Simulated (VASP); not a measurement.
# TiTeSe (P3m1) in VASP: a series of runs

TiTeSe is run at these levels: r2SCAN+D3(BJ); tasks: single point.

All numbers are computed with VASP 6.6.1; they aren't measurements. Logs are shortened: lines on timing, memory, paths and dates and some standing lists are left out, and cuts for length are marked.

### Step 1. The cell of the first run

It takes space group P3m1 (No. 156, trigonal). Conventional cell: a = 3.685 Å, b = 3.685 Å, c = 6.635 Å, α = 90.00°, β = 90.00°, γ = 120.00°. Ti (site symmetry 3m) has 3 Se at 2.54 Å and 3 Te at 2.79 Å within 3.4 Å. Te (site symmetry 3m) has 3 Ti at 2.79 Å and 6 Te at 3.69 Å and 6 Se at 3.84 to 4.04 Å within 4.1 Å. Se (site symmetry 3m) has 3 Ti at 2.54 Å within 3.4 Å.

### Step 2. Single point, r2SCAN+D3(BJ)

POSCAR reads:

```
TiTeSe
1.0
    3.6851280000      0.0000000000      0.0000000000
   -1.8425640000      3.1914140000      0.0000000000
    0.0000000000      0.0000000000      6.6347510000
Ti Te Se
1 1 1
Direct
    0.0000000000      0.0000000000      0.9787150000
    0.6666666667      0.3333333333      0.2516680000
    0.3333333333      0.6666666667      0.7696180000
```

INCAR.step1 reads:

```
SYSTEM = TiTeSe
PREC     = Accurate       ! precision mode
ENCUT    = 550            ! plane-wave cutoff, eV
ISMEAR   = -1             ! smearing method
SIGMA    = 0.1            ! smearing width, eV
LREAL    = .False.        ! projectors in reciprocal space
LASPH    = .True.         ! aspherical terms in the spheres
NELM     = 120            ! most SCF steps
NBANDS   = 19             ! bands
GGA      = PE             ! functional
ALGO     = Normal         ! electronic algorithm
EDIFF    = 1E-5           ! SCF threshold, eV
LWAVE    = .True.         ! write WAVECAR
LCHARG   = .False.        ! write CHGCAR
GGA_COMPAT= .False.
```

INCAR.step2 reads:

```
SYSTEM = TiTeSe
PREC     = Accurate       ! precision mode
ENCUT    = 550            ! plane-wave cutoff, eV
EDIFF    = 1E-6           ! SCF threshold, eV
ISMEAR   = -1             ! smearing method
SIGMA    = 0.1            ! smearing width, eV
LREAL    = .False.        ! projectors in reciprocal space
LASPH    = .True.         ! aspherical terms in the spheres
NELM     = 120            ! most SCF steps
ALGO     = Normal         ! electronic algorithm
ISIF     = 2              ! what is computed and relaxed
LWAVE    = .False.        ! write WAVECAR
LCHARG   = .True.         ! write CHGCAR
METAGGA  = R2SCAN         ! meta-GGA
LMIXTAU  = .True.       
IVDW     = 12             ! dispersion correction
VDW_S6   = 1.0          
VDW_S8   = 0.78981345   
VDW_A1   = 0.49484001   
VDW_A2   = 5.73083694   
LELF     = .True.         ! ELF
LVHAR    = .True.       
NBANDS   = 19             ! bands
ISTART   = 1            
GGA_COMPAT= .False.
```

KPOINTS reads:

```
regular mesh
0
Gamma
  4 4 2
  0 0 0
```

Potentials or basis: VASP PAW PBE potentials, release 64 (Ti_sv, Te, Se).

Command:

```console
$ cat potpaw_PBE.64/Ti_sv/POTCAR potpaw_PBE.64/Te/POTCAR potpaw_PBE.64/Se/POTCAR > POTCAR
$ cp INCAR.step1 INCAR
$ mpirun -np 1 vasp_std > vasp.out
$ cp INCAR.step2 INCAR
$ mpirun -np 1 vasp_std > vasp.out
```

OUTCAR:

```text
SYSTEM = TiTeSe
   PREC = Accurate
   ENCUT = 550
   EDIFF = 1E-6
   ISMEAR = -1
   LREAL = .False.
   LASPH = .True.
   NELM = 120
   ISIF = 2
   METAGGA = R2SCAN
   IVDW = 12
   ISTART = 1
 IVDW          = 12

 ion  position               nearest neighbor table
   1  0.000  0.000  0.979-   3 2.54   3 2.54   3 2.54   2 2.79   2 2.79   2 2.79
   2  0.667  0.333  0.252-   1 2.79   1 2.79   1 2.79
   3  0.333  0.667  0.770-   1 2.54   1 2.54   1 2.54

  LATTYP: Found a hexagonal cell.
 ALAT       =     3.6851280000
 C/A-ratio  =     1.8004126315

  Lattice vectors:

 A1 = (   3.6851280000,   0.0000000000,   0.0000000000)
 A2 = (  -1.8425640000,   3.1914140000,   0.0000000000)
 A3 = (   0.0000000000,   0.0000000000,   6.6347510000)

Analysis of symmetry for initial positions (statically):
=====================================================================
 Subroutine PRICEL returns:
 Original cell was already a primitive cell.

 Routine SETGRP: Setting up the symmetry group for a
 hexagonal supercell.

 Subroutine GETGRP returns: Found  6 space group operations
 (whereof  6 operations were pure point group operations)
 out of a pool of 24 trial point group operations.

The static configuration has the point symmetry C_3v.

Analysis of symmetry for dynamics (positions and initial velocities):
=====================================================================
 Subroutine PRICEL returns:
 Original cell was already a primitive cell.

 Routine SETGRP: Setting up the symmetry group for a
 hexagonal supercell.

 Subroutine GETGRP returns: Found  6 space group operations
 (whereof  6 operations were pure point group operations)
 out of a pool of 24 trial point group operations.

The dynamic configuration has the point symmetry C_3v.

 Subroutine INISYM returns: Found  6 space group operations
 (whereof  6 operations are pure point group operations),
 and found     1 'primitive' translations

----------------------------------------------------------------------------------------

                                     Primitive cell

  volume of cell :      78.0298

  direct lattice vectors                    reciprocal lattice vectors
     3.685128000  0.000000000  0.000000000     0.271360995  0.156670366  0.000000000
    -1.842564000  3.191414000  0.000000000     0.000000000  0.313340732  0.000000000
     0.000000000  0.000000000  6.634751000     0.000000000  0.000000000  0.150721557

  length of vectors
     3.685128000  3.685127598  6.634751000     0.313340698  0.313340732  0.150721557

  position of ions in fractional coordinates (direct lattice)
     0.000000000  0.000000000  0.978715000
     0.666666667  0.333333333  0.251668000
     0.333333333  0.666666667  0.769618000

  ion indices of the primitive-cell ions
   primitive index   ion index
                 1           1
                 2           2
                 3           3

----------------------------------------------------------------------------------------

 KPOINTS: regular mesh

Automatic generation of k-mesh.
 Grid dimensions read from file:
 generate k-points for:    4    4    2

 Generating k-lattice:

  Cartesian coordinates                     Fractional coordinates (reciprocal lattice)
     0.067840249  0.039167592  0.000000000     0.250000000 -0.000000000  0.000000000
     0.000000000  0.078335183  0.000000000     0.000000000  0.250000000  0.000000000
     0.000000000  0.000000000  0.075360778     0.000000000  0.000000000  0.500000000

  Length of vectors
     0.078335175  0.078335183  0.075360778

  Shift w.r.t. Gamma in fractional coordinates (k-lattice)
     0.000000000  0.000000000  0.000000000

 Subroutine IBZKPT returns following result:
 ===========================================

 Found      8 irreducible k-points:

 Following reciprocal coordinates:
            Coordinates               Weight
  0.000000  0.000000  0.000000      1.000000
  0.250000  0.000000  0.000000      6.000000
  0.500000  0.000000  0.000000      3.000000
  0.250000  0.250000  0.000000      6.000000
  0.000000  0.000000  0.500000      1.000000
  0.250000  0.000000  0.500000      6.000000
  0.500000  0.000000  0.500000      3.000000
  0.250000  0.250000  0.500000      6.000000
   k-points           NKPTS =      8   k-points in BZ     NKDIM =      8   number of bands    NBANDS=     19
   number of dos      NEDOS =    301   number of ions     NIONS =      3
   total plane-waves  NPLWV =  42336
   dimension x,y,z NGX =    28 NGY =   28 NGZ =   54
   dimension x,y,z NGXF=    56 NGYF=   56 NGZF=  108
   ions per type =               1   1   1
   NGX,Y,Z   is equivalent  to a cutoff of  12.63, 12.63, 13.53 a.u.
   NGXF,Y,Z  is equivalent  to a cutoff of  25.26, 25.26, 27.06 a.u.
 SYSTEM =  TiTeSe
   PREC   = accura    normal or accurate (medium, high low for compatibility)
   ISTART =      1    job   : 0-new  1-cont  2-samecut
   ICHARG =      0    charge: 1-file 2-atom 10-const
   ISPIN  =      1    spin polarized calculation?
   LNONCOLLINEAR =      F non collinear calculations
   LSORBIT =      F    spin-orbit coupling
   LASPH  =      T    aspherical Exc in radial PAW
   ENCUT  =  550.0 eV  40.42 Ry    6.36 a.u.   7.05  7.05 12.69*2*pi/ulx,y,z
   NELM   =    120;   NELMIN=  2; NELMDL=  0     # of ELM steps
   EDIFF  = 0.1E-05   stopping-criterion for ELM
   LREAL  =      F    real-space projection
   EDIFFG = 0.1E-04   stopping-criterion for IOM
   NSW    =      0    number of steps for IOM
   IBRION =     -1    ionic relax: 0-MD 1-quasi-New 2-CG
   NFREE  =      0    steps in history (QN), initial steepest desc. (CG)
   ISIF   =      2    stress and relaxation
   ISYM   =      2    0-nonsym 1-usesym 2-fastsym
   POTIM  = 0.5000    time-step for ionic-motion
   TEBEG  =    0.0;   TEEND  =   0.0 temperature during run
   PSTRESS=    0.0 pullay stress
   NELECT =      24.0000    total number of electrons
   NUPDOWN=      -1.0000    fix difference up-down
   EMIN   =  10.00;   EMAX   =-10.00  energy-range for DOS
   EFERMI =   0.00;   METHOD = LEGACY
   ISMEAR =    -1;   SIGMA  =   0.10  broadening in eV -4-tet -1-fermi 0-gaus
   EFERMI_NEDOS =   21; number of points for ismear=-14 and -15
   IALGO  =     38    algorithm
   IMIX   =      4    mixing-type and parameters
     AMIX     =   0.40;   BMIX     =  1.00
     AMIX_MAG =   1.60;   BMIX_MAG =  1.00
  volume/ion in A,a.u.               =      26.01       175.52
  Fermi-wavevector in a.u.,A,eV,Ry     =   1.105075  2.088289 16.615312  1.221191
  Thomas-Fermi vector in A             =   2.241557
   LORBIT       =      0    0 simple, 1 ext, 2 COOP (PROOUT), +10 PAW based schemes
   METAGGA = R2SCAN    functional components
   LHFCALC =     F    Hartree Fock is set to
   AEXX    =    0.0000 exact exchange contribution
   IVDW    =    12    specifies the selected vdW correction
   LEPSILON=     F    determine dielectric tensor
   LRPA    =     F    only Hartree local field effects (RPA)
 non-spin polarized calculation
  energy-cutoff  :      550.00
  volume of cell :       78.03
 maximum number of plane-waves:      2302
   NGX = 15   NGY = 15   NGZ = 25

 number of electron      24.0000004 magnetization

 Free energy of the ion-electron system (eV)
  ---------------------------------------------------
  ext. energy  EPLUGINS =         0.00000000
  ---------------------------------------------------
  free energy    TOTEN  =       -55.86382883 eV

  energy without entropy =      -55.81700206  energy(sigma->0) =      -55.84041544

 E-fermi :   5.2685     XC(G=0):  -9.9757

 val. band max:        5.1891941047   @ k =   0.5000   0.0000   0.5000
 cond. band min:       5.3396823883   @ k =   0.5000   0.0000   0.0000
 fundamental gap:      0.1504882836
 Fermi energy:         5.2684929020

 k-point     1 :       0.0000    0.0000    0.0000
  band No.  band energies     occupation
      1     -54.9821      2.00000
      2     -30.1764      2.00000
      3     -30.1764      2.00000
      4     -30.1505      2.00000
      5      -8.9450      2.00000
      6      -6.9035      2.00000
[... 11 lines left out ...]
     18      10.3090      0.00000
     19      11.9506      0.00000

 k-point     2 :       0.2500    0.0000    0.0000
  band No.  band energies     occupation
      1     -54.9799      2.00000
      2     -30.2062      2.00000
      3     -30.1831      2.00000
      4     -30.1438      2.00000
      5      -8.5020      2.00000
      6      -6.4249      2.00000
[... 11 lines left out ...]
     18      11.6268      0.00000
     19      12.3086      0.00000

 k-point     3 :       0.5000    0.0000    0.0000
  band No.  band energies     occupation
      1     -54.9777      2.00000
      2     -30.2358      2.00000
      3     -30.1899      2.00000
      4     -30.1372      2.00000
      5      -8.0194      2.00000
      6      -5.6933      2.00000
[... 11 lines left out ...]
     18      11.0032      0.00000
     19      11.3542      0.00000

 k-point     4 :       0.2500    0.2500    0.0000
  band No.  band energies     occupation
      1     -54.9777      2.00000
      2     -30.2245      2.00000
      3     -30.2012      2.00000
      4     -30.1373      2.00000
      5      -8.0321      2.00000
      6      -5.7074      2.00000
[... 11 lines left out ...]
     18      10.8353      0.00000
     19      13.1758      0.00000

 k-point     5 :       0.0000    0.0000    0.5000
  band No.  band energies     occupation
      1     -54.9821      2.00000
      2     -30.1764      2.00000
      3     -30.1764      2.00000
      4     -30.1505      2.00000
      5      -8.8587      2.00000
      6      -7.1020      2.00000
[... 11 lines left out ...]
     18      11.0264      0.00000
     19      12.9980      0.00000

 k-point     6 :       0.2500    0.0000    0.5000
  band No.  band energies     occupation
      1     -54.9799      2.00000
      2     -30.2062      2.00000
      3     -30.1831      2.00000
      4     -30.1438      2.00000
      5      -8.4552      2.00000
      6      -6.5324      2.00000
[... 11 lines left out ...]
     18      11.5915      0.00000
     19      12.2357      0.00000

 k-point     7 :       0.5000    0.0000    0.5000
  band No.  band energies     occupation
      1     -54.9777      2.00000
      2     -30.2358      2.00000
      3     -30.1899      2.00000
      4     -30.1372      2.00000
      5      -8.0173      2.00000
      6      -5.6814      2.00000
[... 11 lines left out ...]
     18       9.9564      0.00000
     19      10.6627      0.00000

 k-point     8 :       0.2500    0.2500    0.5000
  band No.  band energies     occupation
      1     -54.9777      2.00000
      2     -30.2245      2.00000
      3     -30.2012      2.00000
      4     -30.1373      2.00000
      5      -8.0241      2.00000
      6      -5.7180      2.00000
[... 11 lines left out ...]
     18      11.3779      0.00000
     19      12.0834      0.00000

------------------------ aborting loop because EDIFF is reached ----------------------------------------

 Edisp (eV)   -0.59688

 E8    (eV) :    -0.2100

  FORCE on cell =-STRESS in cart. coord.  units (eV):
  Direction    XX          YY          ZZ          XY          YZ          ZX
  --------------------------------------------------------------------------------------
  -------------------------------------------------------------------------------------
  Total      -0.76757    -0.76757    -0.15645     0.00000     0.00000    -0.00000
  in kB     -15.76038   -15.76038    -3.21244     0.00000     0.00000    -0.00000
  external pressure =      -11.58 kB  Pullay stress =        0.00 kB

 VOLUME and BASIS-vectors are now :
 -----------------------------------------------------------------------------
  energy-cutoff  :      550.00
  volume of cell :       78.03
      direct lattice vectors                 reciprocal lattice vectors
     3.685128000  0.000000000  0.000000000     0.271360995  0.156670366  0.000000000
    -1.842564000  3.191414000  0.000000000     0.000000000  0.313340732  0.000000000
     0.000000000  0.000000000  6.634751000     0.000000000  0.000000000  0.150721557

 POSITION                                       TOTAL-FORCE (eV/Angst)
 -----------------------------------------------------------------------------------
      0.00000      0.00000      6.49353        -0.000000      0.000000     -0.066117
      1.84256      1.06380      1.66975        -0.000000      0.000000      0.155772
     -0.00000      2.12761      5.10622         0.000000      0.000000     -0.089656
 -----------------------------------------------------------------------------------
    total drift:                                0.000000      0.000001      0.001485

  FREE ENERGIE OF THE ION-ELECTRON SYSTEM (eV)
  ---------------------------------------------------
  free  energy   TOTEN  =       -56.4607120865 eV

  energy  without entropy=      -56.4138853085  energy(sigma->0) =      -56.43729870
```

Run time: 1.8 min. Hardware: 1 thread of Intel Xeon 8481C, shared host; peak memory 0.22 GiB.

What came out:

```
Free energy                : -56.4607 eV
Pressure                   : -1.2 GPa
Largest force              : 0.156 eV/Å
Band gap on the k mesh     : zero (bands 12 and 13 overlap by 0.37 eV)
Dispersion energy per atom : -0.199 eV
```

Forces in eV/Å, atoms in the order of the input:
```
Ti   0.000  0.000 -0.066
Te   0.000  0.000  0.156
Se   0.000  0.000 -0.090
```

Caveat: the k points lie up to 0.49 Å⁻¹ apart; three body term missing; the PAW data sets were made with another functional, which shifts forces and pressure a little; spin-orbit coupling is left out, which moves the levels of the heavy elements.

(Continued in part 2 of 2.)

The gap in the log of VASP goes by the Fermi energy; the results here count the filled bands.